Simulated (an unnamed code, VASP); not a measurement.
## CdCl2 in two plane-wave programs

Aim: how closely do two programs agree when they are given the same cell, functional and k mesh? The cell is taken from a series of VASP runs on this material, whose earlier steps may have relaxed, scaled or displaced it; both programs get it as it stands.

Method: plane waves, with VASP 6.6.1 beside it; zone-centre phonons at PBEsol and band structure at HSE06, in the unnamed code.

## (1) The starting structure

It takes space group P-4m2 (No. 115, tetragonal). Conventional cell: a = 4.077 Å, b = 4.077 Å, c = 5.347 Å, α = 90.00°, β = 90.00°, γ = 90.00°. Cd has 4 Cl at 2.48 Å nearest. Cl has 2 Cd at 2.48 Å nearest. Farther neighbours and most contacts between anions are not listed.

## (2) the unnamed code: zone-centre phonons, PBEsol

The unnamed code runs on its default PAW (the set named soft_2) files.

Second derivatives magnify differences that forces hide, and they need a tight electronic threshold.

Contents of input.yaml:

```yaml
crystal:
  lattice:
    - [4.077076, 0.0, 0.0]
    - [0.0, 4.077076, 0.0]
    - [0.0, 0.0, 5.346556]
  atoms:
    - { symbol: Cd, position: [0.5, 0.5, 0.5] }
    - { symbol: Cl, position: [0.0, 0.5, 0.235456928] }
    - { symbol: Cl, position: [0.5, 0.0, 0.764543072] }
hamiltonian:
  xc: pbesol
  pseudopotentials: { kind: paw }
kpoints:
  mp_grid: { grid: [10, 10, 8] }
scf:
  occupations: { method: fixed }
phonons:
  method: dfpt
  qpoints: [[0, 0, 0]]
  dielectric: true
  rigid_motions: translations
```

Started as:

```bash
$ dft run input.yaml --threads 4 --pin off --max-ram 9216MiB --backend cpu --events-out ev --progress --plain --runs-dir out
```

Numbers of over 12 decimals in the logs are rounded to 6 here.

Log:

```text
Engine: dft, aarch64-unknown-linux-gnu
Pseudopotentials: kind: paw
Pseudopotential: Cd, paw, valence charge 20, recommended cutoff 420 eV (normal), Cd.paw
Pseudopotential: Cl, paw, valence charge 7, recommended cutoff 420 eV (normal), Cl.paw
Functional definition: PBEsol
  exchange = pbesol_x
  correlation = pbesol_c
Crystal: 3 atoms, lattice volume = 88.873 Å³
Basis set: ecut = 420 eV, 1753 PW (Γ), exchange–correlation on 60×60×72 points (8 copies of the dense FFT grid, shifted against one another)
Bands: 21, of which v1, the nominal top of the filled ones, is band 17 counted from 1 (16 counted from 0)
Symmetry: 8 space group operations
k-points: 404 of 800 (irreducible under 1 space group operation, time reversal used)
Non-local potential: Cd, projectors of the file, l = 0: 3, l = 1: 2, l = 2: 2, l = 3: 1
Non-local potential: Cl, projectors of the file, l = 0: 2, l = 1: 2, l = 2: 2
PAW form: soft (Blöchl's): semilocal exchange-correlation on the pseudo side does not see the compensation charge
PAW frozen core: Cd, regenerated for the run's functional, and the local potential with it (the file was generated under x = pbe(κ = 0.804, μ = 0.219515), c = pbe(β = 0.066725))
PAW frozen core: Cl, regenerated for the run's functional, and the local potential with it (the file was generated under x = pbe(κ = 0.804, μ = 0.219515), c = pbe(β = 0.066725))
PAW one-centre angular grid: Cd, 590 points (default); XC on 64 Gauss nodes
PAW one-centre angular grid: Cl, 110 points (default); XC on 64 Gauss nodes
Initial density: superposition of atomic densities (neutral atoms: chi_scale 0, normalization atom), corrected by the library's trained network
Initial wavefunctions: pseudopotential atomic-orbital guess
Functional: x = pbesol(κ = 0.804, μ = 0.123457), c = pbesol(β = 0.046)
SCF iter   1: F=—  HF=-10308.684004 eV  |F-HF|=—  |Δ(HF+E_count)|=         —  Δρ=3.84e-3  dr2=1.63e-2  ethr=1.77e-3  ⟨swp⟩=4.5  Hψ=34292  notcnv=0  defer=696
preconditioner: auto → Resta (q_TF=auto, 2.325 Å⁻¹)  ε∞=3.7  [insulator: Δε(μ)=2.922 eV  Ē_g=12.240 eV  n_scr=18 (ndim 8)  ℏωp=20.1 eV  f_vac=0.197  ε∞_Penn≈3.7]
SCF iter   2: F=—  HF=-10308.680314 eV  |F-HF|=—  |Δ(HF+E_count)|=   3.69e-3  Δρ=1.46e-3  dr2=2.46e-3  ethr=4.80e-5  ⟨swp⟩=2.6  Hψ=16766  notcnv=0  defer=803
SCF iter   3: F=—  HF=-10308.679806 eV  |F-HF|=—  |Δ(HF+E_count)|=   5.08e-4  Δρ=3.61e-4  dr2=9.05e-5  ethr=7.24e-6  ⟨swp⟩=2.2  Hψ=12632  notcnv=0  defer=803
SCF iter   4: F=—  HF=-10308.679861 eV  |F-HF|=—  |Δ(HF+E_count)|=   5.58e-5  Δρ=1.09e-4  dr2=1.88e-5  ethr=2.66e-7  ⟨swp⟩=2.3  Hψ=12663  notcnv=0  defer=803
SCF iter   5: F=—  HF=-10308.679849 eV  |F-HF|=—  |Δ(HF+E_count)|=   1.23e-5  Δρ=3.51e-5  dr2=1.40e-6  ethr=5.54e-8  ⟨swp⟩=2.6  Hψ=12819  notcnv=0  defer=36
SCF iter   6: F=—  HF=-10308.679865 eV  |F-HF|=—  |Δ(HF+E_count)|=   1.63e-5  Δρ=1.62e-5  dr2=2.03e-7  ethr=4.10e-9  ⟨swp⟩=2.0  Hψ=13872  notcnv=0  defer=1
SCF iter   7: F=—  HF=-10308.679866 eV  |F-HF|=—  |Δ(HF+E_count)|=   2.49e-7  Δρ=3.29e-6  dr2=1.36e-8  ethr=5.98e-10  ⟨swp⟩=2.0  Hψ=13656  notcnv=0  defer=1
SCF iter   8: F=—  HF=-10308.679866 eV  |F-HF|=—  |Δ(HF+E_count)|=   2.54e-8  Δρ=6.77e-7  dr2=3.76e-10  ethr=4.00e-11  ⟨swp⟩=2.0  Hψ=13012  notcnv=0  defer=1
SCF iter   9: F=-10308.679866 eV  HF=-10308.679866 eV  |F-HF|=3.64e-11  |Δ(HF+E_count)|=   1.82e-9  Δρ=1.52e-7  dr2=3.14e-11  ethr=1.00e-12  ⟨swp⟩=8.5  Hψ=52228  notcnv=0
SCF 1 converged in 9 iterations: F = -10308.679866 eV  dr2 = 3.14e-11
  greatest PAW one-centre occupation: 1.000 electrons in one spin orbital (limit 2), on the Cd atom at site 0 (counted from 0), in its partial waves of l = 0
DFPT response loops at Γ: preconditioner auto → none (the input reference at scf.mixing.eps_inf says where Resta's filter doesn't serve); β = 0.50; Broyden in place of MSR1
── the response to a field inside a basis, on 10×10×8 k-points: an SCF that follows is theirs, and a resumed run solves both again ──
Bands: 18, of which v1, the nominal top of the filled ones, is band 17 counted from 1 (16 counted from 0)
k-points: 60 of 800 (time reversal used)
Initial density: handed on by an earlier stage of this run
Initial wavefunctions: pseudopotential atomic-orbital guess (no wavefunctions were taken with the density)
Eigensolver: Dense (60 Hₖ)
SCF iter   1: F=—  HF=-10308.674587 eV  |F-HF|=—  |Δ(HF+E_count)|=         —  Δρ=2.03e-4  dr2=5.44e-6  ethr=1.00e-1
preconditioner: auto → Resta (q_TF=auto, 2.325 Å⁻¹)  ε∞=5.1  [insulator: Δε(μ)=3.175 eV  Ē_g=9.865 eV  n_scr=18 (ndim 8)  ℏωp=20.1 eV  f_vac=0.189  ε∞_Penn≈5.1]
SCF iter   2: F=—  HF=-10308.674590 eV  |F-HF|=—  |Δ(HF+E_count)|=   3.09e-6  Δρ=9.93e-5  dr2=1.59e-6  ethr=1.60e-8
SCF iter   3: F=-10308.674591 eV  HF=-10308.674591 eV  |F-HF|=6.14e-8  |Δ(HF+E_count)|=   1.69e-6  Δρ=2.28e-5  dr2=7.64e-8  ethr=4.67e-9
SCF 1 converged in 3 iterations: F = -10308.674591 eV  dr2 = 7.64e-8
DFPT response loops at Γ: mixed as the last ones told, above
SCF converged after 9 iterations
Free energy (F): -10308.679866 eV
Harris-Foulkes:  -10308.679866 eV  (|F-HF|=3.64e-11)
Internal energy: -10308.679866 eV  (E = F + TS)
E sigma→0 (E₀):  -10308.679866 eV
Fermi energy:    2.008405 eV
--- Per-component energies (eV) ---
  E_band       = -630.284228
  E_kinetic    = 824.666850
  E_local      = -5161.319131  (includes V_loc(G=0)·N_el)
  E_nonlocal   = 96.029103
  E_hartree    = 2303.792220
  E_xc         = -385.308972
  E_vxc        = -460.940006  (∫ρ·V_xc dr)
  E_paw        = -5298.780623  (= ΣΔE_a)
  E_vpaw       = -536.305479  (= ΣTr[D̂ρ^β])
  E_aug_tail   = 0.000200  (compensation charges beyond the density's cutoff)
  E_ewald      = -2688.258336
  E_core_change = 0.498824  (= ΣΔE_core)
  E_smearing   = -0.000000  (= −TS)
  E_closure    = 0.000000  (closes the sum)
  Σ components = -10308.679866   (vs F -10308.679866, Δ=0.00e0)
--- Band table (eV; the first three rows and the last of 404) ---
  k-point 0: bands = [... 13 lower, 0.6800, 1.9581, 2.0084, 2.0084, 4.9916, 7.9329, 10.1638, 11.5540]
  k-point 1: bands = [... 13 lower, 0.7123, 1.8402, 1.9721, 1.9721, 5.1803, 7.9622, 10.2401, 11.5753]
  k-point 2: bands = [... 13 lower, 0.7989, 1.5797, 1.8758, 1.8758, 5.6384, 7.9958, 10.4662, 11.6314]
  k-point 403: bands = [... 13 lower, 0.6058, 0.6058, 0.9388, 1.2930, 8.2013, 9.5822, 9.5822, 12.0546]
--- Phonons (Γ-DFPT): 5 representative perturbations + reference, on 404 of 800 k-points (Σ response iterations 16) ---
  k mesh reduced under 1 symmetry operation, with k and −k counted as one. Each operation leaves every solved perturbation unchanged. A smaller set is not considered because the run solves the response to a homogeneous field
  ASR residual: 1.338e-4 → 0.000e0 eV/Å²; symmetrization residual: 1.741e-5 eV/Å²
  ASR residual per site (eV/Å²): 2.05e-5 1.34e-4 1.34e-4
  Γ frequencies (cm⁻¹): 0.00 0.00 0.00 53.08 53.08 206.23 212.85 234.37 234.37
  ε∞ (high-frequency dielectric tensor):
        3.225074     0.000000    -0.000000
        0.000000     3.225074     0.000000
       -0.000000     0.000000     2.881854
  ε⁰ (static dielectric tensor: ions relaxed, cell fixed):
        8.894703     0.000000     0.000000
        0.000000     8.894703    -0.000000
        0.000000    -0.000000     3.633535
  ε⁰ − ε∞ (ionic part):
        5.669629     0.000000     0.000000
        0.000000     5.669629    -0.000000
        0.000000    -0.000000     0.751681
  softest optical mode at Γ: 53.08 cm⁻¹; the repairs (sum rule, projections) moved no ω² at Γ by more than (1.49 cm⁻¹)²
  Born effective charges Z* (e; rows j = field, columns β = displacement):
    site 0:
         2.32934    0.00000    0.00000
         0.00000    2.32934    0.00000
         0.00000    0.00000    1.63534
    site 1:
        -1.77937    0.00000   -0.00000
         0.00000   -0.54997    0.00000
        -0.00000    0.00000   -0.81767
    site 2:
        -0.54997    0.00000    0.00000
         0.00000   -1.77937    0.00000
         0.00000    0.00000   -0.81767
  Z* charge neutrality: 9.023e-4 e pre-enforcement
  solved inside a basis spanned on kpoints, on 10×10×8 k-points, its susceptibility summed on 12×12×10: ε∞ is read to err by 7.2e-3, Z* by 2.1e-2 e (field_mesh: kpoints solves on kpoints); Z* is corrected for what the basis lacks
  optical modes at Γ without the LO–TO term, one row a degenerate level:
      ω (cm⁻¹)  modes    IR ((D/Å)²/amu)
         53.08      2             1.0386
        206.23      1             0.0000
        212.85      1             1.4191
        234.37      2             5.7033
  optical modes at Γ + LO–TO along q̂ = [1.0000, 0.0000, 0.0000]:
      ω (cm⁻¹)  modes    IR ((D/Å)²/amu)
         53.08      1             0.5193
         74.30      1             0.2500
[...]
optical modes at Γ + LO–TO along q̂ = [0.0000, 1.0000, 0.0000]:
      ω (cm⁻¹)  modes    IR ((D/Å)²/amu)
[...]
206.23      1             0.0000
        212.85      1             1.4191
        234.37      1             2.8516
        278.04      1             3.1209
  optical modes at Γ + LO–TO along q̂ = [0.0000, 0.0000, 1.0000]:
      ω (cm⁻¹)  modes    IR ((D/Å)²/amu)
         53.08      2             1.0386
        206.23      1             0.0000
        234.37      2             5.7033
        239.01      1             1.4191
--- Phonons (arbitrary-q DFPT): 1 explicit q-point ---
  q = [0, 0, 0] (of the zone-centre solve; hermiticity 4.81e-6, symmetrization 1.18e-6): -0.00 0.00 0.00 53.08 53.08 206.23 212.85 234.37 234.37
  sum rule: each row above includes the acoustic sum rule's correction from the zone centre's row sums; it moved no ω² by more than (1.01 cm⁻¹)²
```

Elapsed: 5.7 min, on 4 threads of Arm Neoverse N1, shared host; peak memory 2.7 GiB.

In the SCF lines HF is the Harris–Foulkes energy and dr2 the Hartree energy of the density residual, in eV; the loop may stop once dr2 is under the threshold and the program's other checks hold. Hψ counts applications of the Hamiltonian.

(Continued in part 2 of 3.)

[Lines on the potential files, build, host, timing and source positions are cut from VASP's logs without a mark.]

[Logs are printed without paths, hosts, clocks, repeated set-up lines and the standing remarks that a program may print on its own settings, such as how far it seeks lower states.]

[Hosts, paths, dates, database ids (printed as entryN), source tags and the programs' standing remarks are cut or masked in the printed files.]
